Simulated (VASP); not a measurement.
CsAuBr3, 10 atoms in the cell. It takes space group I4/mmm (No. 139, tetragonal). The conventional cell has a = 7.759 Å, b = 7.759 Å, c = 11.308 Å, α = 90.00°, β = 90.00°, γ = 90.00°. Cs (site symmetry -4m2) has 12 Br at 3.90 to 3.95 Å as nearest neighbours. Au (site symmetry 4/mmm) is surrounded by 4 Br at 2.44 Å. Around Au (site symmetry 4/mmm) lie 2 Br at 2.40 Å. Br (site symmetry m2m) has 1 Au at 2.44 Å as nearest neighbours. Around Br (site symmetry 4mm) lie 1 Au at 2.40 Å. 

* Program: VASP 6.6.1
* Task: relaxation of cell and atoms
* Functional: r2SCAN
* Potentials or basis: VASP PAW PBE potentials, release 64 (Cs_sv, Au, Br)
* Cutoff: 600 eV
* k mesh: 6 × 6 × 6
* Occupations: gaussian, width 0.03 eV
* Spin: no spin polarisation
* Further INCAR settings: ALGO = Normal; EDIFF = 1e-06; IBRION = 2; EDIFFG = -0.01; NSW = 90; ISIF = 3

Potentials or basis: VASP PAW PBE potentials, release 64 (Cs_sv, Au, Br).

The run is started by

```sh
$ cat potpaw_PBE.64/Cs_sv/POTCAR potpaw_PBE.64/Au/POTCAR potpaw_PBE.64/Br/POTCAR > POTCAR
$ mpirun -np 2 vasp_std > vasp.out
```

Hardware: 2 MPI ranks on AMD EPYC 9R14 (Zen 4) (shared host).

Q: How long does it take, and how much memory?

A: It took 2.1 h on 2 MPI ranks on AMD EPYC 9R14 (Zen 4), with other jobs on the host, peak memory 1 GiB a rank. Counts: scf iterations 99, k points 30, ion steps 9.
